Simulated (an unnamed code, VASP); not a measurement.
# KMgH3: VASP beside the unnamed code

File INCAR:

```
SYSTEM = KMgH3
ALGO = Normal
EDIFF = 1E-6
ENCUT = 520
ISIF = 2
ISMEAR = 0
LASPH = .TRUE.
LCHARG = .FALSE.
LREAL = .FALSE.
LWAVE = .FALSE.
NBANDS = 15
NELM = 100
PREC = Accurate
SIGMA = 0.05
```

KPOINTS

```
k-points
0
G
  8 8 8
  0 0 0
```

POSCAR

```
KMgH3
1.0
    4.0250000000      0.0000000000      0.0000000000
    0.0000000000      4.0250000000      0.0000000000
    0.0000000000      0.0000000000      4.0250000000
K Mg H
1 1 3
Direct
    0.0000000000      0.0000000000      0.0000000000
    0.5000000000      0.4627329193      0.4627329193
    0.0000000000      0.5000000000      0.5000000000
    0.5000000000      0.0000000000      0.5000000000
    0.5000000000      0.5000000000      0.0000000000
```

Input for the unnamed code:

```yaml
crystal:
  lattice:
    - [4.025, 0.0, 0.0]
    - [0.0, 4.025, 0.0]
    - [0.0, 0.0, 4.025]
  atoms:
    - { symbol: K, position: [0.0, 0.0, 0.0] }
    - { symbol: Mg, position: [0.5, 0.4627329193, 0.4627329193] }
    - { symbol: H, position: [0.0, 0.5, 0.5] }
    - { symbol: H, position: [0.5, 0.0, 0.5] }
    - { symbol: H, position: [0.5, 0.5, 0.0] }
basis:
  ecutwfc: 420
kpoints:
  mp_grid: { grid: [8, 8, 8] }
hamiltonian:
  xc: lda
scf:
  occupations: { method: gaussian, width: 0.05 }
output:
  forces: true
  stress: true
  eigenvalues: true
```

Alike in both runs: task single point; functional LDA; k mesh 8 × 8 × 8; occupations gaussian, width 0.05 eV; no spin polarisation.

|  | VASP | unnamed code |
| --- | --- | --- |
| version | VASP 6.6.1 | unnamed code |
| potentials or method | VASP PAW LDA potentials, release 64 (K_sv, Mg, H) | scalar-relativistic, plane waves, PAW |
| plane-wave cutoff (eV) | 520 | 420 |
| valence electrons in the cell | 14 | 22 |

The unnamed code gave:

```
gap on the k mesh at the Fermi level (eV)       : 2.10
least direct gap on the mesh (eV)               : 4.23
pressure (GPa)                                  : -2.3
largest component of the traceless stress (GPa) : 0.64
rms of the force components (eV/Å)              : 0.279
```

**Question.** Estimate VASP's values.

**Answer.** gap on the k mesh at the Fermi level (eV): 2.10; least direct gap on the mesh (eV): 4.23; pressure (GPa): -2.6; largest component of the traceless stress (GPa): 0.64; rms of the force components (eV/Å): 0.283.

Atom by atom the forces differ by 0.004 eV/Å (rms over components). The two sets of potentials don't hold the same shells in valence.

A k mesh can miss the band edges.
